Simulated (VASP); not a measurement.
# Li3Au (Fm-3m) in VASP: notebook

Li3Au is run at these levels: PBEsol; tasks: electric field gradients.

All numbers are computed with VASP 6.6.1; they aren't measurements. Logs are shortened: lines on timing, memory, paths and dates and some standing lists are left out, and cuts for length are marked.

### Step 1. The cell of the first run

Symmetry: Fm-3m, No. 225, cubic system. Conventional cell: a = 6.302 Å, b = 6.302 Å, c = 6.302 Å, α = 90.00°, β = 90.00°, γ = 90.00°. Within 3.6 Å of Li (site symmetry -43m) lie 10 Li at 2.73 to 3.15 Å and 4 Au at 2.73 Å. Within 3.6 Å of Li (site symmetry m-3m) lie 8 Li at 2.73 Å and 6 Au at 3.15 Å. Within 3.6 Å of Au (site symmetry m-3m) lie 14 Li at 2.73 to 3.15 Å.

### Step 2. Electric field gradients, PBEsol

Contents of INCAR:

```
ALGO = Normal
EDIFF = 1E-8
ENCUT = 520
GGA = PS
ISIF = 2
ISMEAR = -1
LASPH = T
LCHARG = F
LEFG = T
LREAL = F
LWAVE = F
NBANDS = 18
NELM = 60
PREC = Accurate
SIGMA = 0.03
```

Contents of KPOINTS:

```
k-points
0
Gamma
  10 10 10
```

Contents of POSCAR:

```
Li3Au
1.0
    0.0000000000      3.1510000000      3.1510000000
    3.1510000000      0.0000000000      3.1510000000
    3.1510000000      3.1510000000      0.0000000000
Li Au
3 1
Direct
    0.2500000000      0.2500000000      0.2500000000
    0.7500000000      0.7500000000      0.7500000000
    0.5000000000      0.5000000000      0.5000000000
    0.0000000000      0.0000000000      0.0000000000
```

Potentials or basis: VASP PAW PBE potentials, release 64 (Li_sv, Au).

Command:

```
cat potpaw_PBE.64/Li_sv/POTCAR potpaw_PBE.64/Au/POTCAR > POTCAR
mpirun -np 1 vasp_std > vasp.out
```

OUTCAR:

```text
EDIFF = 1E-8
   ENCUT = 520
   GGA = PS
   ISIF = 2
   ISMEAR = -1
   LASPH = T
   LREAL = F
   NELM = 60
   PREC = Accurate

 ion  position               nearest neighbor table
   1  0.250  0.250  0.250-   4 2.73   4 2.73   4 2.73   4 2.73
   2  0.750  0.750  0.750-   4 2.73   4 2.73   4 2.73   4 2.73
   3  0.500  0.500  0.500-
   4  0.000  0.000  0.000-   2 2.73   2 2.73   2 2.73   1 2.73   2 2.73   1 2.73   1 2.73   1 2.73

  LATTYP: Found a face centered cubic cell.
 ALAT       =     6.3020000000

  Lattice vectors:

 A1 = (   0.0000000000,   3.1510000000,   3.1510000000)
 A2 = (   3.1510000000,   0.0000000000,   3.1510000000)
 A3 = (   3.1510000000,   3.1510000000,   0.0000000000)

Analysis of symmetry for initial positions (statically):
=====================================================================
 Subroutine PRICEL returns:
 Original cell was already a primitive cell.

 Routine SETGRP: Setting up the symmetry group for a
 face centered cubic supercell.

 Subroutine GETGRP returns: Found 48 space group operations
 (whereof 48 operations were pure point group operations)
 out of a pool of 48 trial point group operations.

The static configuration has the point symmetry O_h .

Analysis of symmetry for dynamics (positions and initial velocities):
=====================================================================
 Subroutine PRICEL returns:
 Original cell was already a primitive cell.

 Routine SETGRP: Setting up the symmetry group for a
 face centered cubic supercell.

 Subroutine GETGRP returns: Found 48 space group operations
 (whereof 48 operations were pure point group operations)
 out of a pool of 48 trial point group operations.

The dynamic configuration has the point symmetry O_h .

 Subroutine INISYM returns: Found 48 space group operations
 (whereof 48 operations are pure point group operations),
 and found     1 'primitive' translations

----------------------------------------------------------------------------------------

                                     Primitive cell

  volume of cell :      62.5713

  direct lattice vectors                    reciprocal lattice vectors
     0.000000000  3.151000000  3.151000000    -0.158679784  0.158679784  0.158679784
     3.151000000  0.000000000  3.151000000     0.158679784 -0.158679784  0.158679784
     3.151000000  3.151000000  0.000000000     0.158679784  0.158679784 -0.158679784

  length of vectors
     4.456186935  4.456186935  4.456186935     0.274841448  0.274841448  0.274841448

  position of ions in fractional coordinates (direct lattice)
     0.250000000  0.250000000  0.250000000
     0.750000000  0.750000000  0.750000000
     0.500000000  0.500000000  0.500000000
     0.000000000  0.000000000  0.000000000

  ion indices of the primitive-cell ions
   primitive index   ion index
                 1           1
                 2           2
                 3           3
                 4           4

----------------------------------------------------------------------------------------

 KPOINTS: k-points

Automatic generation of k-mesh.
 Grid dimensions read from file:
 generate k-points for:   10   10   10

 Generating k-lattice:

  Cartesian coordinates                     Fractional coordinates (reciprocal lattice)
    -0.015867978  0.015867978  0.015867978     0.100000000  0.000000000  0.000000000
     0.015867978 -0.015867978  0.015867978     0.000000000  0.100000000  0.000000000
     0.015867978  0.015867978 -0.015867978     0.000000000  0.000000000  0.100000000

  Length of vectors
     0.027484145  0.027484145  0.027484145

  Shift w.r.t. Gamma in fractional coordinates (k-lattice)
     0.000000000  0.000000000  0.000000000

 Subroutine IBZKPT returns following result:
 ===========================================

 Found     47 irreducible k-points:

 Following reciprocal coordinates:
            Coordinates               Weight
  0.000000  0.000000  0.000000      1.000000
  0.100000  0.000000  0.000000      8.000000
  0.200000  0.000000  0.000000      8.000000
  0.300000  0.000000  0.000000      8.000000
  0.400000  0.000000  0.000000      8.000000
  0.500000  0.000000  0.000000      4.000000
[... 16 lines left out ...]
  0.300000  0.300000  0.000000      6.000000
  0.400000  0.300000  0.000000     24.000000
 [... further k-points ...]
   k-points           NKPTS =     47   k-points in BZ     NKDIM =     47   number of bands    NBANDS=     18
   number of dos      NEDOS =    301   number of ions     NIONS =      4
   total plane-waves  NPLWV =  46656
   dimension x,y,z NGX =    36 NGY =   36 NGZ =   36
   dimension x,y,z NGXF=    72 NGYF=   72 NGZF=   72
   ions per type =               3   1
   NGX,Y,Z   is equivalent  to a cutoff of  13.43, 13.43, 13.43 a.u.
   NGXF,Y,Z  is equivalent  to a cutoff of  26.86, 26.86, 26.86 a.u.
 SYSTEM =  unknown system
   PREC   = accura    normal or accurate (medium, high low for compatibility)
   ISTART =      0    job   : 0-new  1-cont  2-samecut
   ICHARG =      2    charge: 1-file 2-atom 10-const
   ISPIN  =      1    spin polarized calculation?
   LNONCOLLINEAR =      F non collinear calculations
   LSORBIT =      F    spin-orbit coupling
   LASPH  =      T    aspherical Exc in radial PAW
   ENCUT  =  520.0 eV  38.22 Ry    6.18 a.u.   8.29  8.29  8.29*2*pi/ulx,y,z
   NELM   =     60;   NELMIN=  2; NELMDL= -5     # of ELM steps
   EDIFF  = 0.1E-07   stopping-criterion for ELM
   LREAL  =      F    real-space projection
   EDIFFG = 0.1E-06   stopping-criterion for IOM
   NSW    =      0    number of steps for IOM
   IBRION =     -1    ionic relax: 0-MD 1-quasi-New 2-CG
   NFREE  =      0    steps in history (QN), initial steepest desc. (CG)
   ISIF   =      2    stress and relaxation
   ISYM   =      2    0-nonsym 1-usesym 2-fastsym
   POTIM  = 0.5000    time-step for ionic-motion
   TEBEG  =    0.0;   TEEND  =   0.0 temperature during run
   PSTRESS=    0.0 pullay stress
   NELECT =      20.0000    total number of electrons
   NUPDOWN=      -1.0000    fix difference up-down
   EMIN   =  10.00;   EMAX   =-10.00  energy-range for DOS
   EFERMI =   0.00;   METHOD = LEGACY
   ISMEAR =    -1;   SIGMA  =   0.03  broadening in eV -4-tet -1-fermi 0-gaus
   EFERMI_NEDOS =   21; number of points for ismear=-14 and -15
   IALGO  =     38    algorithm
   IMIX   =      4    mixing-type and parameters
     AMIX     =   0.40;   BMIX     =  1.00
     AMIX_MAG =   1.60;   BMIX_MAG =  1.00
  volume/ion in A,a.u.               =      15.64       105.56
  Fermi-wavevector in a.u.,A,eV,Ry     =   1.119334  2.115235 17.046862  1.252909
  Thomas-Fermi vector in A             =   2.255972
   LORBIT       =      0    0 simple, 1 ext, 2 COOP (PROOUT), +10 PAW based schemes
   GGA     = PS    functional components
   LHFCALC =     F    Hartree Fock is set to
   AEXX    =    0.0000 exact exchange contribution
   IVDW    =     0    specifies the selected vdW correction
   LEPSILON=     F    determine dielectric tensor
   LRPA    =     F    only Hartree local field effects (RPA)
 non-spin polarized calculation
  energy-cutoff  :      520.00
  volume of cell :       62.57
 maximum number of plane-waves:      1705
 NGX is ok and might be reduce to    36
   NGX = 17   NGY = 17   NGZ = 17

 number of electron      20.0000003 magnetization

 Free energy of the ion-electron system (eV)
  ---------------------------------------------------
  ext. energy  EPLUGINS =         0.00000000
  ---------------------------------------------------
  free energy    TOTEN  =       -11.29361028 eV

  energy without entropy =      -11.29074498  energy(sigma->0) =      -11.29217763

 E-fermi :   3.5094     XC(G=0):  -9.1838

 val. band max:        3.5039279803   @ k =   0.5000   0.4000   0.0000
 cond. band min:       3.5673174733   @ k =  -0.3000   0.5000   0.2000
 fundamental gap:      0.0633894930
 Fermi energy:         3.5093788452

 k-point     1 :       0.0000    0.0000    0.0000
  band No.  band energies     occupation
      1     -42.2371      2.00000
      2     -41.6526      2.00000
      3     -41.6389      2.00000
      4      -2.4390      2.00000
      5      -0.9367      2.00000
      6      -0.9367      2.00000
[... 10 lines left out ...]
     17      10.2373      0.00000
     18      10.2373      0.00000

 k-point     2 :       0.1000    0.0000    0.0000
  band No.  band energies     occupation
      1     -42.2370      2.00000
      2     -41.6523      2.00000
      3     -41.6394      2.00000
      4      -2.3500      2.00000
      5      -0.9289      2.00000
      6      -0.9171      2.00000
[... 10 lines left out ...]
     17      10.0703      0.00000
     18      10.2744      0.00000

 k-point     3 :       0.2000    0.0000    0.0000
  band No.  band energies     occupation
      1     -42.2366      2.00000
      2     -41.6514      2.00000
      3     -41.6405      2.00000
      4      -2.0986      2.00000
      5      -0.8909      2.00000
      6      -0.8788      2.00000
[... 10 lines left out ...]
     17      10.6635      0.00000
     18      10.6635      0.00000

 k-point     4 :       0.3000    0.0000    0.0000
  band No.  band energies     occupation
      1     -42.2362      2.00000
      2     -41.6500      2.00000
      3     -41.6420      2.00000
      4      -1.7575      2.00000
      5      -0.8695      2.00000
      6      -0.8695      2.00000
[... 375 lines left out ...]
      4      -1.5954      2.00000
      5      -0.8564      2.00000
      6      -0.8449      2.00000
[... 10 lines left out ...]
     17      11.2176      0.00000
     18      13.4436      0.00000

 k-point    23 :       0.3000    0.3000    0.0000
  band No.  band energies     occupation
      1     -42.2359      2.00000
      2     -41.6501      2.00000
      3     -41.6422      2.00000
      4      -1.5341      2.00000
      5      -0.9309      2.00000
      6      -0.6702      2.00000
[... 10 lines left out ...]
     17      14.5714      0.00000
     18      14.5729      0.00000

 k-point    24 :       0.4000    0.3000    0.0000
  band No.  band energies     occupation
      1     -42.2356      2.00000
      2     -41.6493      2.00000
      3     -41.6431      2.00000
      4      -1.3465      2.00000
      5      -0.9138      2.00000
      6      -0.6808      2.00000
[... 10 lines left out ...]
     17      14.3745      0.00000
     18      15.2979      0.00000

 [... further k-points ...]
[... 5 lines left out ...]
  --------------------------------------------------------------------------------------
  -------------------------------------------------------------------------------------
  Total       -0.5829869     -0.5829869     -0.5829869     -0.0000000     -0.0000000     -0.0000000
  in kB      -14.9277444    -14.9277444    -14.9277444     -0.0000000     -0.0000000     -0.0000000
  external PRESSURE =     -14.9277444 kB  Pullay stress =       0.0000000 kB

 VOLUME and BASIS-vectors are now :
 -----------------------------------------------------------------------------
  energy-cutoff  :      520.00
  volume of cell :       62.57
      direct lattice vectors                 reciprocal lattice vectors
     0.000000000  3.151000000  3.151000000    -0.158679784  0.158679784  0.158679784
     3.151000000  0.000000000  3.151000000     0.158679784 -0.158679784  0.158679784
     3.151000000  3.151000000  0.000000000     0.158679784  0.158679784 -0.158679784

 POSITION                                       TOTAL-FORCE (eV/Angst)
 -----------------------------------------------------------------------------------
      1.57550      1.57550      1.57550        -0.000000      0.000000     -0.000000
      4.72650      4.72650      4.72650         0.000000     -0.000000      0.000000
      3.15100      3.15100      3.15100        -0.000000      0.000000     -0.000000
      0.00000      0.00000      0.00000        -0.000000      0.000000     -0.000000
 -----------------------------------------------------------------------------------
    total drift:                               -0.000000      0.000000      0.000000

  FREE ENERGIE OF THE ION-ELECTRON SYSTEM (eV)
  ---------------------------------------------------
  free  energy   TOTEN  =       -11.2936102782 eV

  energy  without entropy=      -11.2907449842  energy(sigma->0) =      -11.29217763

 Electric field gradients (V/A^2)
---------------------------------------------------------------------
 ion       V_xx      V_yy      V_zz      V_xy      V_xz      V_yz
---------------------------------------------------------------------
   1      -0.000    -0.000    -0.000    -0.004    -0.004    -0.004
   2      -0.000    -0.000    -0.000    -0.004    -0.004    -0.004
   3      -0.000     0.000     0.000    -0.004    -0.004    -0.004
   4      -0.000     0.000     0.000    -0.000    -0.000    -0.000
---------------------------------------------------------------------

 Electric field gradients after diagonalization (V/A^2)
 (convention: |V_zz| > |V_xx| > |V_yy|)
----------------------------------------------------------------------
 ion       V_xx      V_yy      V_zz     asymmetry (V_yy - V_xx)/ V_zz
----------------------------------------------------------------------
   1       0.004     0.004    -0.008       0.000
   2       0.004     0.004    -0.008       0.000
   3       0.004     0.004    -0.008       0.000
   4       0.000     0.000    -0.001       0.000
----------------------------------------------------------------------

           NMR quadrupolar parameters

 Cq : quadrupolar parameter    Cq=e*Q*V_zz/h
 eta: asymmetry parameters     (V_yy - V_xx)/ V_zz
 Q  : nuclear electric quadrupole moment in mb (millibarn)
----------------------------------------------------------------------
 ion       Cq(MHz)       eta       Q (mb)
----------------------------------------------------------------------
   1      -0.000       0.000       1.000
   2      -0.000       0.000       1.000
   3      -0.000       0.000       1.000
   4      -0.000       0.000       1.000
----------------------------------------------------------------------
```

Run time: 43 s. Hardware: 1 thread of Intel Xeon Platinum 8375C at 2.90GHz (Ice Lake), shared host; peak memory 0.23 GiB.

What came out:

```
Free energy            : -11.2936 eV
Band gap on the k mesh : zero (band 10 reaches 7.51 eV, above the bottom of band 11 at 2.86 eV)
```

Caveat: the cutoff is under 1.25 times the usual one of these potentials, so pressure, stress and relaxed cells hold a basis-set (Pulay) error; without QUAD_EFG the Cq values of the log hold for a quadrupole moment of 1 mb, not for the nuclei; the PAW data sets were made with another functional, which shifts forces and pressure a little; spin-orbit coupling is left out, which moves the levels of the heavy elements.

(Continued in part 2 of 3.)
